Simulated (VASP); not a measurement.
# SmCu (Pm-3m) in VASP: further runs

Runs on SmCu. Level: PBE. Tasks: single point.

All numbers are computed with VASP 6.6.1; they aren't measurements. Logs are shortened: lines on timing, memory, paths and dates and some standing lists are left out, and cuts for length are marked.

### 1 The crystal as given

Symmetry: Pm-3m, No. 221, cubic system. Conventional cell: a = 3.522 Å, b = 3.522 Å, c = 3.522 Å, α = 90.00°, β = 90.00°, γ = 90.00°. Sm (site symmetry m-3m) is surrounded by 8 Cu at 3.05 Å. Cu (site symmetry m-3m) has 8 Sm at 3.05 Å as nearest neighbours.

The cell comes from a database or a generator and needn't be the stable form of this composition.

### 2 Single point, PBE, collinear spin, ferromagnetic start

INCAR reads:

```
SYSTEM = SmCu
PREC     = Accurate       ! precision mode
ENCUT    = 460            ! plane-wave cutoff, eV
EDIFF    = 1E-6           ! SCF threshold, eV
ISMEAR   = -5             ! smearing method
SIGMA    = 0.15           ! smearing width, eV
LREAL    = .FALSE.        ! projectors in reciprocal space
LASPH    = .TRUE.         ! aspherical terms in the spheres
NELM     = 100            ! most SCF steps
ALGO     = Normal         ! electronic algorithm
ISIF     = 2              ! what is computed and relaxed
LWAVE    = .FALSE.        ! write WAVECAR
LCHARG   = .FALSE.        ! write CHGCAR
ISPIN    = 2              ! spin polarisation
MAGMOM   = 5 0.6          ! initial moments
LORBIT   = 11             ! projections on sites
LMAXMIX  = 6              ! l up to which the mixer works
GGA      = PE             ! functional
ADDGRID  = .FALSE.
```

KPOINTS reads:

```
Automatic mesh
0
G
  16 16 16
  0 0 0
```

POSCAR reads:

```
SmCu
1.0
    3.5215754400      0.0000000000      0.0000000000
    0.0000000000      3.5215754400      0.0000000000
    0.0000000000      0.0000000000      3.5215754400
Sm Cu
1 1
Direct
    0.5000000000      0.5000000000      0.5000000000
    0.0000000000      0.0000000000      0.0000000000
```

Potentials or basis: VASP PAW PBE potentials, release 64 (Sm_3, Cu_pv), 4f in core.

On the command line:

```console
> cat potpaw_PBE.64/Sm_3/POTCAR potpaw_PBE.64/Cu_pv/POTCAR > POTCAR
> mpirun -np 1 vasp_std > vasp.out
```

OUTCAR:

```text
SYSTEM = SmCu
   PREC = Accurate
   ENCUT = 460
   EDIFF = 1E-6
   ISMEAR = -5
   LREAL = .FALSE.
   LASPH = .TRUE.
   NELM = 100
   ISIF = 2
   ISPIN = 2
   LORBIT = 11
   GGA = PE

 Found    165 irreducible k-points:

 Following reciprocal coordinates:
            Coordinates               Weight
  0.000000  0.000000  0.000000      1.000000
  0.062500  0.000000  0.000000      6.000000
  0.125000  0.000000  0.000000      6.000000
  0.187500  0.000000  0.000000      6.000000
  0.250000  0.000000  0.000000      6.000000
  0.312500  0.000000  0.000000      6.000000
   k-points           NKPTS =    165   k-points in BZ     NKDIM =    165   number of bands    NBANDS=     21
   number of dos      NEDOS =    301   number of ions     NIONS =      2
   total plane-waves  NPLWV =  21952
   dimension x,y,z NGX =    28 NGY =   28 NGZ =   28
   dimension x,y,z NGXF=    56 NGYF=   56 NGZF=   56
   ions per type =               1   1
   NGX,Y,Z   is equivalent  to a cutoff of  13.22, 13.22, 13.22 a.u.
   NGXF,Y,Z  is equivalent  to a cutoff of  26.44, 26.44, 26.44 a.u.
 SYSTEM =  SmCu
   PREC   = accura    normal or accurate (medium, high low for compatibility)
   ISTART =      0    job   : 0-new  1-cont  2-samecut
   ICHARG =      2    charge: 1-file 2-atom 10-const
   ISPIN  =      2    spin polarized calculation?
   LNONCOLLINEAR =      F non collinear calculations
   LSORBIT =      F    spin-orbit coupling
   LASPH  =      T    aspherical Exc in radial PAW
   ENCUT  =  460.0 eV  33.81 Ry    5.81 a.u.   6.16  6.16  6.16*2*pi/ulx,y,z
   NELM   =    100;   NELMIN=  2; NELMDL= -5     # of ELM steps
   EDIFF  = 0.1E-05   stopping-criterion for ELM
   LREAL  =      F    real-space projection
   EDIFFG = 0.1E-04   stopping-criterion for IOM
   NSW    =      0    number of steps for IOM
   IBRION =     -1    ionic relax: 0-MD 1-quasi-New 2-CG
   NFREE  =      0    steps in history (QN), initial steepest desc. (CG)
   ISIF   =      2    stress and relaxation
   ISYM   =      2    0-nonsym 1-usesym 2-fastsym
   POTIM  = 0.5000    time-step for ionic-motion
   TEBEG  =    0.0;   TEEND  =   0.0 temperature during run
   PSTRESS=    0.0 pullay stress
   NELECT =      28.0000    total number of electrons
   NUPDOWN=      -1.0000    fix difference up-down
   EMIN   =  10.00;   EMAX   =-10.00  energy-range for DOS
   EFERMI =   0.00;   METHOD = LEGACY
   ISMEAR =    -5;   SIGMA  =   0.15  broadening in eV -4-tet -1-fermi 0-gaus
   EFERMI_NEDOS =   21; number of points for ismear=-14 and -15
   IALGO  =     38    algorithm
   IMIX   =      4    mixing-type and parameters
     AMIX     =   0.40;   BMIX     =  1.00
     AMIX_MAG =   1.60;   BMIX_MAG =  1.00
  volume/ion in A,a.u.               =      21.84       147.36
  Fermi-wavevector in a.u.,A,eV,Ry     =   1.411640  2.667612 27.112690  1.992726
  Thomas-Fermi vector in A             =   2.533470
   LORBIT       =     11    0 simple, 1 ext, 2 COOP (PROOUT), +10 PAW based schemes
   GGA     = PE    functional components
   LHFCALC =     F    Hartree Fock is set to
   AEXX    =    0.0000 exact exchange contribution
   IVDW    =     0    specifies the selected vdW correction
   LEPSILON=     F    determine dielectric tensor
   LRPA    =     F    only Hartree local field effects (RPA)
 spin polarized calculation
 Fermi weights with tetrahedron method with Bloechl corrections
  energy-cutoff  :      460.00
  volume of cell :       43.67
 maximum number of plane-waves:       996
 NGX is ok and might be reduce to    28
   NGX = 13   NGY = 13   NGZ = 13

 number of electron      28.0000043 magnetization       0.0004911

 number of electron      28.0000043 magnetization      -0.0000938

 Free energy of the ion-electron system (eV)
  ---------------------------------------------------
  ext. energy  EPLUGINS =         0.00000000
  ---------------------------------------------------
  free energy    TOTEN  =        -8.76816014 eV

  energy without entropy =       -8.76816014  energy(sigma->0) =       -8.76816014

 E-fermi :   4.3576     XC(G=0): -10.8944

 val. band max:        4.4024810365   @ k =   0.4375   0.4375   0.1250
 cond. band min:       4.3175443373   @ k =   0.3750   0.2500   0.2500
 fundamental gap:     -0.0849366992
 Fermi energy:         4.3575755295

 spin component 1

 k-point     1 :       0.0000    0.0000    0.0000
  band No.  band energies     occupation
      1     -65.7776      1.00000
      2     -65.7776      1.00000
      3     -65.7776      1.00000
      4     -36.7899      1.00000
      5     -15.9379      1.00000
      6     -15.9379      1.00000
[... 13 lines left out ...]
     20      10.5497      0.00000
     21      10.5497      0.00000

 k-point     2 :       0.0625    0.0000    0.0000
  band No.  band energies     occupation
      1     -65.7777      1.00000
      2     -65.7777      1.00000
      3     -65.7777      1.00000
      4     -36.7881      1.00000
      5     -15.9653      1.00000
      6     -15.9356      1.00000
[... 13 lines left out ...]
     20      10.9954      0.00000
     21      10.9954      0.00000

 k-point     3 :       0.1250    0.0000    0.0000
  band No.  band energies     occupation
      1     -65.7778      1.00000
      2     -65.7777      1.00000
      3     -65.7777      1.00000
      4     -36.7832      1.00000
      5     -16.0425      1.00000
      6     -15.9293      1.00000
[... 13 lines left out ...]
     20      11.7729      0.00000
     21      11.7729      0.00000

 k-point     4 :       0.1875    0.0000    0.0000
  band No.  band energies     occupation
      1     -65.7779      1.00000
      2     -65.7777      1.00000
      3     -65.7777      1.00000
      4     -36.7757      1.00000
      5     -16.1556      1.00000
      6     -15.9197      1.00000
[... 13 lines left out ...]
     20      12.6033      0.00000
     21      12.6033      0.00000

 k-point     5 :       0.2500    0.0000    0.0000
  band No.  band energies     occupation
      1     -65.7780      1.00000
      2     -65.7777      1.00000
      3     -65.7777      1.00000
      4     -36.7668      1.00000
      5     -16.2852      1.00000
      6     -15.9084      1.00000
[... 13 lines left out ...]
     20      13.4430      0.00000
     21      13.4430      0.00000

 k-point     6 :       0.3125    0.0000    0.0000
  band No.  band energies     occupation
      1     -65.7782      1.00000
      2     -65.7777      1.00000
      3     -65.7777      1.00000
      4     -36.7580      1.00000
      5     -16.4113      1.00000
      6     -15.8971      1.00000
[... 13 lines left out ...]
     20      13.8357      0.00000
     21      14.2864      0.00000

 [... further k-points ...]

 spin component 2

 k-point     1 :       0.0000    0.0000    0.0000
  band No.  band energies     occupation
      1     -65.7774      1.00000
      2     -65.7774      1.00000
      3     -65.7774      1.00000
      4     -36.7899      1.00000
      5     -15.9379      1.00000
      6     -15.9379      1.00000
[... 13 lines left out ...]
     20      10.5496      0.00000
     21      10.5496      0.00000

 k-point     2 :       0.0625    0.0000    0.0000
  band No.  band energies     occupation
      1     -65.7775      1.00000
      2     -65.7775      1.00000
      3     -65.7775      1.00000
      4     -36.7882      1.00000
      5     -15.9654      1.00000
      6     -15.9357      1.00000
[... 13 lines left out ...]
     20      10.9954      0.00000
     21      10.9954      0.00000

 k-point     3 :       0.1250    0.0000    0.0000
  band No.  band energies     occupation
      1     -65.7776      1.00000
      2     -65.7775      1.00000
      3     -65.7775      1.00000
      4     -36.7832      1.00000
      5     -16.0426      1.00000
      6     -15.9294      1.00000
[... 13 lines left out ...]
     20      11.7728      0.00000
     21      11.7728      0.00000

 k-point     4 :       0.1875    0.0000    0.0000
  band No.  band energies     occupation
      1     -65.7777      1.00000
      2     -65.7775      1.00000
      3     -65.7775      1.00000
      4     -36.7757      1.00000
      5     -16.1556      1.00000
      6     -15.9198      1.00000
[... 13 lines left out ...]
     20      12.6032      0.00000
     21      12.6032      0.00000

 k-point     5 :       0.2500    0.0000    0.0000
  band No.  band energies     occupation
      1     -65.7778      1.00000
      2     -65.7775      1.00000
      3     -65.7775      1.00000
      4     -36.7668      1.00000
      5     -16.2853      1.00000
      6     -15.9085      1.00000
[... 13 lines left out ...]
     20      13.4429      0.00000
     21      13.4429      0.00000

 k-point     6 :       0.3125    0.0000    0.0000
  band No.  band energies     occupation
      1     -65.7780      1.00000
      2     -65.7775      1.00000
      3     -65.7775      1.00000
      4     -36.7580      1.00000
      5     -16.4113      1.00000
      6     -15.8972      1.00000
[... 13 lines left out ...]
     20      13.8355      0.00000
     21      14.2863      0.00000

 [... further k-points ...]
[... 5 lines left out ...]
  --------------------------------------------------------------------------------------
  -------------------------------------------------------------------------------------
  Total        0.4160961      0.4160961      0.4160961     -0.0000000      0.0000000     -0.0000000
  in kB       15.2648754     15.2648754     15.2648754     -0.0000000      0.0000000     -0.0000000
  external PRESSURE =      15.2648754 kB  Pullay stress =       0.0000000 kB

 VOLUME and BASIS-vectors are now :
 -----------------------------------------------------------------------------
  energy-cutoff  :      460.00
  volume of cell :       43.67
      direct lattice vectors                 reciprocal lattice vectors
     3.521575440  0.000000000  0.000000000     0.283963816  0.000000000  0.000000000
     0.000000000  3.521575440  0.000000000     0.000000000  0.283963816  0.000000000
     0.000000000  0.000000000  3.521575440     0.000000000  0.000000000  0.283963816

 POSITION                                       TOTAL-FORCE (eV/Angst)
 -----------------------------------------------------------------------------------
      1.76079      1.76079      1.76079         0.000000      0.000000      0.000000
      0.00000      0.00000      0.00000         0.000000      0.000000      0.000000
 -----------------------------------------------------------------------------------
    total drift:                               -0.000000      0.000000      0.000000

  FREE ENERGIE OF THE ION-ELECTRON SYSTEM (eV)
  ---------------------------------------------------
  free  energy   TOTEN  =        -8.7681601441 eV

  energy  without entropy=       -8.7681601441  energy(sigma->0) =       -8.76816014

 total charge

# of ion       s       p       d       tot
------------------------------------------
    1        2.208   5.919   0.933   9.060
    2        0.367   6.134   8.831  15.333
--------------------------------------------------
tot          2.575  12.053   9.764  24.393

 magnetization (x)

# of ion       s       p       d       tot
------------------------------------------
    1       -0.000  -0.000  -0.000  -0.000
    2        0.000  -0.000   0.000   0.000
--------------------------------------------------
tot          0.000  -0.000  -0.000  -0.000
```

Wall time 2.1 min (1 thread of Intel Xeon 6975P-C (Granite Rapids), shared host); peak memory 0.34 GiB.

These settings aren't checked as converged: the numbers below hold their error.

Results:

| Quantity | Value |
| --- | --- |
| Free energy | -8.7682 eV |
| Pressure | 1.5 GPa |
| Band gap on the k mesh | none (metal or under the smearing width) |
| Net moment | 0.00 μB per cell |
| Valence electrons inside the program's atomic spheres | Sm 9.06; Cu 15.33 |

Caveat: the cutoff is under 1.25 times the usual one of these potentials, so pressure, stress and relaxed cells hold a basis-set (Pulay) error; the magnetic or orbital state may not be the lowest; spin-orbit coupling is left out, which moves the levels of the heavy elements; the 4f electrons are frozen in the core as for a trivalent ion, so they carry no moment and show no levels; tetrahedron occupations give inexact forces and stress in metals.

### 3 Single point, PBE, collinear spin, ferromagnetic start

INCAR, as its differences from that of step 2:

```diff
@@ -4,3 +4,3 @@
 EDIFF    = 1E-6           ! SCF threshold, eV
-ISMEAR   = -5             ! smearing method
+ISMEAR   = 0              ! smearing method
 SIGMA    = 0.15           ! smearing width, eV
```

KPOINTS is that of step 2.

POSCAR is that of step 2.

Potentials or basis: VASP PAW PBE potentials, release 64 (Sm_3, Cu_pv), 4f in core.

On the command line:

```console
> cat potpaw_PBE.64/Sm_3/POTCAR potpaw_PBE.64/Cu_pv/POTCAR > POTCAR
> mpirun -np 1 vasp_std > vasp.out
```

Run time: 2 min. Hardware: 1 thread of Intel Xeon 6975P-C (Granite Rapids), shared host; peak memory 0.32 GiB.

These settings aren't checked as converged: the numbers below hold their error.

Results:

```yaml
Free_energy: -8.7753 eV
Pressure: 1.5 GPa
Band_gap_on_the_k_mesh: none (metal or under the smearing width)
Net_moment: 0.00 μB per cell
Valence_electrons_inside_the_program's_atomic_spheres: Sm 9.06; Cu 15.33
```

Caveat: the cutoff is under 1.25 times the usual one of these potentials, so pressure, stress and relaxed cells hold a basis-set (Pulay) error; the magnetic or orbital state may not be the lowest; spin-orbit coupling is left out, which moves the levels of the heavy elements; the 4f electrons are frozen in the core as for a trivalent ion, so they carry no moment and show no levels.

(Part 1 of 2 ends here.)
